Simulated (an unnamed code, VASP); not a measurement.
**Os (Osmium) in two plane-wave programs**

Aim: how closely do two programs agree when they are given the same cell, functional and k mesh? The cell is taken from a series of runs on this material, whose earlier steps may have relaxed, scaled, displaced or heated it; both programs get it as it stands.

Calculated with the unnamed code; plane waves, with VASP 6.6.1 beside it; PBEsol.

### 1. Set-up

It takes space group P6_3/mmc (No. 194, hexagonal). Conventional cell: a = 2.718 Å, b = 2.718 Å, c = 4.298 Å, α = 90.00°, β = 90.00°, γ = 120.00°. Os has 12 Os at 2.66 to 2.72 Å nearest.

### 2. VASP: zone-centre phonons, PBEsol

Second derivatives magnify differences that forces hide, and they need a tight electronic threshold.

Lines of VASP's logs that name or quote its potential files are left out.

Input file INCAR:

```
SYSTEM = Os
PREC = Accurate
ENCUT = 600
EDIFF = 1E-08
NELM = 120
ISMEAR = 1
SIGMA = 0.2
LREAL = .FALSE.
ALGO = Normal
GGA = PS
NBANDS = 14
LASPH = .TRUE.
LORBIT = 11
LWAVE = .FALSE.
LCHARG = .FALSE.
ISIF = 2
IBRION = 8
GGA_COMPAT = .FALSE.
KPAR = 2
```

Input file POSCAR:

```
Os
1.0
    2.7183230468      0.0000000000      0.0000000000
   -1.3591615234      2.3541368142      0.0000000000
    0.0000000000      0.0000000000      4.2981260347
Os
2
Direct
    0.3333333334      0.6666666668      0.2500000000
    0.6666666668      0.3333333334      0.7500000000
```

Input file KPOINTS:

```
Automatic mesh
0
Gamma
18 18 12
0 0 0
```

PAW data sets: Os (PBE family, release 64).

Launch:

```bash
$ mpirun -np 2 vasp_std
```

Numbers of over 12 decimals in the logs are rounded to 6 here.

Output:

```text
[banner, memory and clock lines left out]
running    2 mpi-ranks, on    1 nodes
 distrk:  each k-point on    1 cores,    2 groups
 distr:  one band on    1 cores,    1 groups

 POSCAR found type information on POSCAR Os
 POSCAR found :  1 types and       2 ions
|                                                                             |
|               ----> ADVICE to this user running VASP <----                  |
|                                                                             |
|     You enforced a specific xc type in the INCAR file but a different       |
|     [... a line on the potential file left out ...]
|     I HOPE YOU KNOW WHAT YOU ARE DOING!                                     |
|                                                                             |

 LDA part: xc-table for (Slater+PW92), standard interpolation
 POSCAR, INCAR and KPOINTS ok, starting setup
 FFT: planning ... GRIDC
 FFT: planning ... GRID_SOFT
 FFT: planning ... GRID
 WAVECAR not read
 entering main loop
       N       E                     dE             d eps       ncg     rms          rms(c)
DAV:   1     0.118024562352E+03    0.11802E+03   -0.82556E+03  7252   0.124E+03
DAV:   2    -0.195667471394E+02   -0.13759E+03   -0.12128E+03  7390   0.370E+02
DAV:   3    -0.259344675266E+02   -0.63677E+01   -0.60584E+01  9634   0.698E+01
DAV:   4    -0.260052920677E+02   -0.70825E-01   -0.70325E-01  7812   0.761E+00
DAV:   5    -0.260057092246E+02   -0.41716E-03   -0.41712E-03  9526   0.527E-01    0.250E+01
DAV:   6    -0.248371908400E+02    0.11685E+01   -0.10550E+00  9040   0.903E+00    0.114E+01
DAV:   7    -0.244904218057E+02    0.34677E+00   -0.72326E-01  9200   0.737E+00    0.560E-01
DAV:   8    -0.244840511237E+02    0.63707E-02   -0.70019E-03  7366   0.670E-01    0.358E-01
DAV:   9    -0.244810960062E+02    0.29551E-02   -0.17950E-03  8554   0.468E-01    0.533E-02
DAV:  10    -0.244811174453E+02   -0.21439E-04   -0.67353E-05  9238   0.764E-02    0.980E-03
DAV:  11    -0.244810950850E+02    0.22360E-04   -0.51089E-06  8152   0.250E-02    0.133E-03
DAV:  12    -0.244810944413E+02    0.64367E-06   -0.12784E-07  9010   0.361E-03    0.818E-04
DAV:  13    -0.244810943275E+02    0.11385E-06   -0.25829E-09  5678   0.486E-04    0.301E-04
DAV:  14    -0.244810942947E+02    0.32775E-07   -0.34219E-10  4340   0.164E-04    0.121E-04
DAV:  15    -0.244810942779E+02    0.16810E-07   -0.13158E-10  4046   0.140E-04    0.108E-04
DAV:  16    -0.244810942703E+02    0.76036E-08   -0.17877E-11  3938   0.493E-05
   1 F= -.24481094E+02 E0= -.24481183E+02  d E =0.265732E-03
 Linear response reoptimize wavefunctions to high precision
DAV:   1    -0.244810942709E+02   -0.67985E-09   -0.31678E-12  4142   0.206E-05
DAV:   2    -0.244810942709E+02   -0.56843E-11   -0.83547E-13  3878   0.871E-06
 Linear response DOF=           2
 Linear response progress:
  Degree of freedom:   1/  2
       N       E                     dE             d eps       ncg     rms          rms(c)
RMM:   1    -0.192476620911E+00   -0.19248E+00   -0.11137E-01 53994   0.255E+00
RMM:   2    -0.188876195927E+00    0.36004E-02   -0.16584E-03 42115   0.548E-01    0.150E-01
RMM:   3    -0.187649738274E+00    0.12265E-02   -0.52279E-04 49981   0.162E-01    0.851E-02
RMM:   4    -0.186899456180E+00    0.75028E-03   -0.79860E-04 50512   0.189E-01    0.108E-02
RMM:   5    -0.186956512588E+00   -0.57056E-04   -0.19485E-05 51507   0.314E-02    0.525E-03
RMM:   6    -0.186929962698E+00    0.26550E-04   -0.23003E-06 51787   0.103E-02    0.133E-03
RMM:   7    -0.186926928855E+00    0.30338E-05   -0.24023E-08 53093   0.167E-03    0.888E-04
RMM:   8    -0.186923276853E+00    0.36520E-05   -0.57009E-08 51573   0.139E-03    0.102E-04
RMM:   9    -0.186922797143E+00    0.47971E-06    0.90321E-09 53638   0.230E-04    0.263E-05
RMM:  10    -0.186922690071E+00    0.10707E-06   -0.11008E-08 53511   0.305E-05    0.559E-06
RMM:  11    -0.186922652452E+00    0.37620E-07   -0.63933E-09 53021   0.107E-05    0.156E-06
RMM:  12    -0.186922665954E+00   -0.13502E-07   -0.29276E-09 45319   0.716E-06    0.281E-07
RMM:  13    -0.186922667255E+00   -0.13015E-08   -0.60625E-10 20731   0.573E-06    0.160E-07
 first order change of Fermi-energy  -0.13729E-04
 force on displaced ion       1 direction 1 :  -9.940   0.001   0.000
 Linear response progress:
  Degree of freedom:   2/  2
       N       E                     dE             d eps       ncg     rms          rms(c)
RMM:   1    -0.246856601939E+00   -0.24686E+00   -0.13925E-01 19177   0.269E+00
RMM:   2    -0.238451312964E+00    0.84053E-02   -0.63693E-03 14150   0.767E-01    0.179E-01
RMM:   3    -0.237809255780E+00    0.64206E-03   -0.93880E-04 17664   0.169E-01    0.101E-01
RMM:   4    -0.237833792251E+00   -0.24536E-04   -0.34170E-04 17725   0.144E-01    0.126E-02
RMM:   5    -0.237896722103E+00   -0.62930E-04    0.42294E-05 18280   0.193E-02    0.537E-03
RMM:   6    -0.237906112635E+00   -0.93905E-05    0.78063E-06 17288   0.391E-03    0.385E-03
RMM:   7    -0.237915981021E+00   -0.98684E-05    0.58515E-06 17764   0.450E-03    0.437E-04
RMM:   8    -0.237913411628E+00    0.25694E-05   -0.89811E-07 18277   0.103E-03    0.157E-04
RMM:   9    -0.237911615296E+00    0.17963E-05   -0.92334E-08 18188   0.333E-04    0.650E-05
RMM:  10    -0.237911511274E+00    0.10402E-06    0.41693E-07 17230   0.183E-04    0.453E-06
RMM:  11    -0.237911566853E+00   -0.55579E-07   -0.47070E-08 18635   0.431E-05    0.300E-06
RMM:  12    -0.237911564286E+00    0.25664E-08   -0.18291E-08 17631   0.158E-05    0.574E-07
 first order change of Fermi-energy   0.10630E-03
 force on displaced ion       1 direction 3 :  -0.000  -0.000 -18.672
 Linear response finished
```

Parts of OUTCAR (step 2):

```text
ion  position               nearest neighbor table
   1  0.333  0.667  0.250-   2 2.66   2 2.66   2 2.66   2 2.66   2 2.66   2 2.66
   2  0.667  0.333  0.750-   1 2.66   1 2.66   1 2.66   1 2.66   1 2.66   1 2.66

  LATTYP: Found a hexagonal cell.
 ALAT       =     2.7183230468
 C/A-ratio  =     1.5811682279

 Subroutine GETGRP returns: Found 24 space group operations
 (whereof 12 operations were pure point group operations)

The static configuration has the point symmetry D_3d.
 The point group associated with its full space group is D_6h.

 Found    259 irreducible k-points:

   k-points           NKPTS =    259   k-points in BZ     NKDIM =    259   number of bands    NBANDS=     14

   dimension x,y,z NGX =    24 NGY =   24 NGZ =   36
   dimension x,y,z NGXF=    48 NGYF=   48 NGZF=   72

   ENCUT  =  600.0 eV  44.10 Ry    6.64 a.u.   5.43  5.43  8.58*2*pi/ulx,y,z

   NELECT =      16.0000    total number of electrons

 k-points in reciprocal lattice and weights: Automatic mesh
   0.00000000  0.00000000  0.00000000       0.000
   0.05555556  0.00000000  0.00000000       0.002
   0.11111111  0.00000000  0.00000000       0.002
   0.16666667  0.00000000  0.00000000       0.002
   0.22222222  0.00000000  0.00000000       0.002
   0.27777778 -0.00000000  0.00000000       0.002
   0.33333333  0.00000000  0.00000000       0.002
   0.38888889  0.00000000  0.00000000       0.002
   0.44444444  0.00000000  0.00000000       0.002
[...]
0.33333333  0.27777778  0.50000000       0.003
   0.33333333  0.33333333  0.50000000       0.001

 average (electrostatic) potential at core
       1 -42.8431       2 -42.8431

  Total        0.8910292      0.8910292      0.8760696      0.0000000      0.0000000      0.0000000
  in kB       51.9027809     51.9027809     51.0313758      0.0000000      0.0000000      0.0000000
  external PRESSURE =      51.6123125 kB  Pullay stress =       0.0000000 kB

  energy-cutoff  :      600.00
  volume of cell :       27.51
      direct lattice vectors                 reciprocal lattice vectors
     2.718323047  0.000000000  0.000000000     0.367873863  0.212392074  0.000000000
    -1.359161523  2.354136814  0.000000000     0.000000000  0.424784148  0.000000000
     0.000000000  0.000000000  4.298126035     0.000000000  0.000000000  0.232659534

 POSITION                                       TOTAL-FORCE (eV/Angst)
 -----------------------------------------------------------------------------------
      0.00000      1.56942      1.07453         0.000000      0.000000      0.000000
      1.35916      0.78471      3.22359        -0.000000      0.000000      0.000000
 -----------------------------------------------------------------------------------
    total drift:                               -0.000000     -0.000000      0.000000

 Eigenvectors and eigenvalues of the dynamical matrix
 ----------------------------------------------------

   1 f  =    6.927253 THz    43.525217 2PiTHz  231.068301 cm-1    28.648805 meV
             X         Y         Z           dx          dy          dz
      0.000000  1.569425  1.074532     0.000000    0.000000    0.707107
      1.359162  0.784712  3.223595     0.000000   -0.000000   -0.707107

   2 f  =    5.054117 THz    31.755956 2PiTHz  168.587210 cm-1    20.902141 meV
             X         Y         Z           dx          dy          dz
      0.000000  1.569425  1.074532     0.707107    0.000000    0.000000
      1.359162  0.784712  3.223595    -0.707107    0.000000    0.000000

   3 f  =    5.054117 THz    31.755956 2PiTHz  168.587210 cm-1    20.902141 meV
             X         Y         Z           dx          dy          dz
      0.000000  1.569425  1.074532     0.000000   -0.707107   -0.000000
      1.359162  0.784712  3.223595     0.000000    0.707107   -0.000000

   4 f  =    0.000000 THz     0.000000 2PiTHz    0.000002 cm-1     0.000000 meV
             X         Y         Z           dx          dy          dz
      0.000000  1.569425  1.074532     0.000000   -0.670820    0.223607
      1.359162  0.784712  3.223595     0.000000   -0.670820    0.223607

   5 f  =    0.000000 THz     0.000000 2PiTHz    0.000000 cm-1     0.000000 meV
             X         Y         Z           dx          dy          dz
      0.000000  1.569425  1.074532     0.707107    0.000000    0.000000
      1.359162  0.784712  3.223595     0.707107    0.000000    0.000000

   6 f/i=    0.000000 THz     0.000001 2PiTHz    0.000003 cm-1     0.000000 meV
             X         Y         Z           dx          dy          dz
      0.000000  1.569425  1.074532     0.000000    0.223607    0.670820
      1.359162  0.784712  3.223595     0.000000    0.223607    0.670820

 ELASTIC MODULI CONTR FROM IONIC RELAXATION (kBar)
 Direction    XX          YY          ZZ          XY          YZ          ZX
 --------------------------------------------------------------------------------
 XX         -46.1837     46.1837      0.0000     -0.0000     -0.0000      0.0000
 YY          46.1837    -46.1837     -0.0000      0.0000      0.0000      0.0000
 ZZ           0.0000     -0.0000     -0.0000      0.0000      0.0000      0.0000
 XY          -0.0000      0.0000      0.0000    -46.1837      0.0000      0.0000
 YZ          -0.0000      0.0000      0.0000      0.0000     -0.0000      0.0000
 ZX           0.0000      0.0000      0.0000      0.0000      0.0000      0.0000
 --------------------------------------------------------------------------------
```

### 3. The unnamed code: zone-centre phonons, PBEsol

The unnamed code runs on its PAW soft_1 files.

The same cell, functional, mesh and smearing now go to the unnamed code, which takes its cutoff from its data sets.

Input file input.yaml:

```yaml
crystal:
  lattice:
    - [2.7183230468, 0.0, 0.0]
    - [-1.3591615234, 2.3541368142, 0.0]
    - [0.0, 0.0, 4.2981260347]
  atoms:
    - { symbol: Os, position: [0.3333333333, 0.6666666667, 0.25] }
    - { symbol: Os, position: [0.6666666667, 0.3333333333, 0.75] }
kpoints:
  mp_grid: { grid: [18, 18, 12] }
hamiltonian:
  xc: pbesol
  pseudopotentials: { kind: paw, paw: { folder: soft_1 }, xc_functional: pbe }
scf:
  occupations: { method: methfessel_paxton, width: 0.2 }
output:
  eigenvalues: true
phonons:
  method: dfpt
```

Launch:

```bash
$ dft run input.yaml --threads 4 --pin off --max-ram 10240MiB --backend cpu --events-out ev --progress --plain --runs-dir out
```

Output:

```text
zone centre: on kpoints.mp_grid the ground state, and the responses unless they are solved on pairs of k-points, stand on 637 of the mesh's 3888 k-points, reduced under 4 symmetry operations, with k and −k counted as one. Each operation leaves every solved displacement unchanged or reverses it
Engine: dft, x86_64-unknown-linux-gnu
Pseudopotentials: kind: paw
Pseudopotential: Os, paw, valence charge 16, recommended cutoff 420 eV (normal), soft_1/Os.paw
Functional definition: PBEsol
  exchange = pbesol_x
  correlation = pbesol_c
Crystal: 2 atoms, lattice volume = 27.505 Å³
Basis set: ecut = 420 eV, 537 PW (Γ), exchange–correlation on 40×40×60 points (8 copies of the dense FFT grid, shifted against one another)
Bands: 20, of which v1, the nominal top of the filled ones, is band 16 counted from 1 (15 counted from 0)
Symmetry: 24 space group operations
k-points: 637 of 3888 (irreducible under 4 space group operations, time reversal used)
Non-local potential: Os, projectors of the file, l = 0: 3, l = 1: 2, l = 2: 2, l = 3: 1
PAW form: soft (Blöchl's): semilocal exchange-correlation on the pseudo side does not see the compensation charge
PAW frozen core: Os, regenerated for the run's functional, and the local potential with it (the file was generated under x = pbe(κ = 0.804, μ = 0.219515), c = pbe(β = 0.066725))
PAW one-centre angular grid: Os, 590 points (default); XC on 64 Gauss nodes
Initial density: superposition of atomic densities (chi_scale 0.1, normalization cell)
Initial wavefunctions: pseudopotential atomic-orbital guess
Functional: x = pbesol(κ = 0.804, μ = 0.123457), c = pbesol(β = 0.046)
SCF iter   1: F=—  HF=-22505.007250 eV  |F-HF|=—  |Δ(HF+E_count)|=         —  Δρ=6.36e-2  dr2=9.36e-1  ethr=3.10e-3  ⟨swp⟩=5.0  Hψ=115757  notcnv=0  defer=53
automatic band count: the SCF goes on with 24 bands, as 20 were too few: they end inside the smearing window of the response
preconditioner: auto → none  [metal: Δε(μ)=0.029 eV  Ē_g=12.294 eV  σ=0.200 eV  W_gap=0.12  n_scr=8 (ndim 8)  ℏωp=28.3 eV  f_vac=0.000  D(μ)=1.22/eV (n_scr^D=8)  sad-step TF]
SCF iter   2: F=—  HF=-22504.765923 eV  |F-HF|=—  |Δ(HF+E_count)|=   2.41e-1  S|Δr|=    0.00e0  Δρ=3.76e-2  dr2=3.17e-1  ethr=2.92e-3  ⟨swp⟩=2.0  Hψ=23059  notcnv=0  defer=700
SCF iter   3: F=—  HF=-22504.653010 eV  |F-HF|=—  |Δ(HF+E_count)|=   1.13e-1  S|Δr|=    0.00e0  Δρ=1.68e-3  dr2=3.41e-4  ethr=9.92e-4  ⟨swp⟩=2.0  Hψ=21706  notcnv=0  defer=700
SCF iter   4: F=—  HF=-22504.652736 eV  |F-HF|=—  |Δ(HF+E_count)|=   2.74e-4  S|Δr|=    0.00e0  Δρ=2.01e-4  dr2=4.67e-6  ethr=1.07e-6  ⟨swp⟩=2.2  Hψ=23649  notcnv=0  defer=922
SCF iter   5: F=—  HF=-22504.652735 eV  |F-HF|=—  |Δ(HF+E_count)|=   7.06e-7  S|Δr|=    0.00e0  Δρ=4.55e-5  dr2=3.75e-7  ethr=1.46e-8  ⟨swp⟩=2.3  Hψ=23899  notcnv=0  defer=922
SCF iter   6: F=—  HF=-22504.652741 eV  |F-HF|=—  |Δ(HF+E_count)|=   5.86e-6  S|Δr|=    0.00e0  Δρ=1.65e-5  dr2=5.78e-8  ethr=1.17e-9  ⟨swp⟩=2.1  Hψ=22398  notcnv=0  defer=1032
SCF iter   7: F=—  HF=-22504.652741 eV  |F-HF|=—  |Δ(HF+E_count)|=   2.12e-8  S|Δr|=    0.00e0  Δρ=4.28e-6  dr2=3.85e-9  ethr=1.81e-10  ⟨swp⟩=2.4  Hψ=20880  notcnv=0  defer=1036
SCF iter   8: F=—  HF=-22504.652741 eV  |F-HF|=—  |Δ(HF+E_count)|=   1.56e-9  S|Δr|=    0.00e0  Δρ=4.27e-7  dr2=3.51e-11  ethr=1.20e-11  ⟨swp⟩=2.2  Hψ=21351  notcnv=0  defer=1036
SCF iter   9: F=-22504.652741 eV  HF=-22504.652741 eV  |F-HF|=1.09e-11  |Δ(HF+E_count)|=  1.46e-11  S|Δr|=    0.00e0  Δρ=2.86e-8  dr2=1.07e-13  ethr=1.00e-12  ⟨swp⟩=9.9  Hψ=69736  notcnv=0
SCF 1 converged in 9 iterations: F = -22504.652741 eV  dr2 = 1.07e-13
  greatest PAW one-centre occupation: 1.000 electrons in one spin orbital (limit 2), on the Os atom at site 1 (counted from 0), in its partial waves of l = 0
DFPT response loops at Γ: preconditioner auto → Kerker (q_TF=auto, 2.798 Å⁻¹) (partly filled bands, converged f_vac=0.000); β = 1.00, the filter's whole step (`scf.mixing.beta` (0.50) is not read by the response loops under this deck's `scf.mixing.preconditioner`; to damp them name `kerker` or `kerker_dos`, under which they read `scf.mixing.beta`, and type it under 1.00, their step now; both keys bind the ground state too); Broyden in place of MSR1
SCF converged after 9 iterations
Stability not checked: this state was not tested for a lower state beside it, because cold or Methfessel-Paxton smearing, or corrected tetrahedra, fill the levels in a way that the test cannot read (fill_not_monotonic; see scf.lower_state_search)
Free energy (F): -22504.652741 eV
Harris-Foulkes:  -22504.652741 eV  (|F-HF|=1.09e-11)
Internal energy: -22504.652963 eV  (E = F + TS)
E sigma→0 (E₀):  -22504.652796 eV
Entropy (-TS):   0.000222 eV (0.111 meV/atom)
Fermi energy:    26.368750 eV
--- Per-component energies (eV) ---
  E_band       = -120.303262
  E_kinetic    = 986.291067
  E_local      = -1793.910227  (includes V_loc(G=0)·N_el)
  E_nonlocal   = 398.339783
  E_hartree    = 643.256192
  E_xc         = -466.227878
  E_vxc        = -493.333680  (∫ρ·V_xc dr)
  E_paw        = -17829.797683  (= ΣΔE_a)
  E_vpaw       = -504.203456  (= ΣTr[D̂ρ^β])
  E_aug_tail   = 0.000880  (compensation charges beyond the density's cutoff)
  E_ewald      = -4443.101091
  E_core_change = 0.495995  (= ΣΔE_core)
  E_smearing   = 0.000222  (= −TS)
  E_closure    = -0.000000  (closes the sum)
  Σ components = -22504.652741   (vs F -22504.652741, Δ=0.00e0)
--- Band table (eV; the first three rows and the last of 637) ---
  k-point 0: bands = [... 12 lower, 23.4787, 24.0914, 24.0914, 24.7751, 24.7751, 26.3651, 28.1129, 28.1129, ... 4 higher]
  k-point 1: bands = [... 12 lower, 23.4259, 24.0314, 24.0314, 24.9147, 24.9147, 26.0679, 28.1276, 28.1276, ... 4 higher]
  k-point 2: bands = [... 12 lower, 23.2781, 23.8695, 23.8695, 25.2712, 25.2712, 25.3256, 28.1471, 28.1471, ... 4 higher]
  k-point 636: bands = [... 12 lower, 22.8583, 22.8583, 24.6825, 24.6825, 28.7216, 28.7216, 31.3396, 31.3396, ... 4 higher]
--- Phonons (Γ-DFPT): 2 representative perturbations + reference, on 637 of 3888 k-points (Σ response iterations 4) ---
  k mesh reduced under 4 symmetry operations, with k and −k counted as one. Each operation leaves every solved displacement unchanged or reverses it
  ASR residual: 1.824e-5 → 0.000e0 eV/Å²; symmetrization residual: 3.411e-13 eV/Å²
  ASR residual per site (eV/Å²): 1.82e-5 1.82e-5
  Γ frequencies (cm⁻¹): 0.00 0.00 0.00 168.70 168.70 231.17
  non-analytic LO–TO correction: not included (Born effective charges unavailable; polar crystals: no LO–TO splitting at Γ)
```

The job ended after 8.8 s (4 threads of AMD EPYC 9B45 (Zen 5), shared host; peak memory 1.3 GiB).

### 4. Comparison

Known differences besides the potentials themselves: the data sets hold 32 valence electrons in the unnamed code (on its PAW soft_1 files) and 16 in VASP; the cutoff is 420 eV in the unnamed code and 600 eV in VASP; the unnamed code makes its cores anew for this functional, VASP keeps those of its PBE data sets. Total energies have different zeros and are not compared.

Compared:

| quantity | unnamed code | VASP | difference |
| --- | --- | --- | --- |
| optical mode 1 to 2 (cm⁻¹) | 168.7 | 168.6 | +0.07 % |
| optical mode 3 (cm⁻¹) | 231.2 | 231.1 | +0.04 % |

Modes are paired by rising frequency, not by their patterns, so a pair may set unlike modes beside each other; they are those without the splitting of longitudinal modes.

### 5. Summary of results

```json
{"r.m.s. difference of the optical zone-centre modes, each program's sorted by frequency (zone-centre phonons, PBEsol)": "0.11 cm⁻¹"}
```

**Reading.** The r.m.s. difference of the optical zone-centre modes, each program's sorted by frequency is 0.11 cm⁻¹ (zone-centre phonons, PBEsol). The data sets hold unlike numbers of valence electrons (32 in the unnamed code and 16 in VASP), so part of the differences may come from the potentials. Such differences can come from data sets, numerical settings and the points named under the comparisons, not from the functional's error against experiment.

[Lines on the potential files, build, host, timing and source positions are cut from VASP's logs without a mark.]

[Logs are printed without paths, hosts, clocks, repeated set-up lines and the standing remarks that a program may print on its own settings, such as how far it seeks lower states.]

[Hosts, paths, dates, database ids (printed as entryN), source tags and the programs' standing remarks are cut or masked in the printed files.]

[VASP runs that did not converge can be left out without a line of their own.]
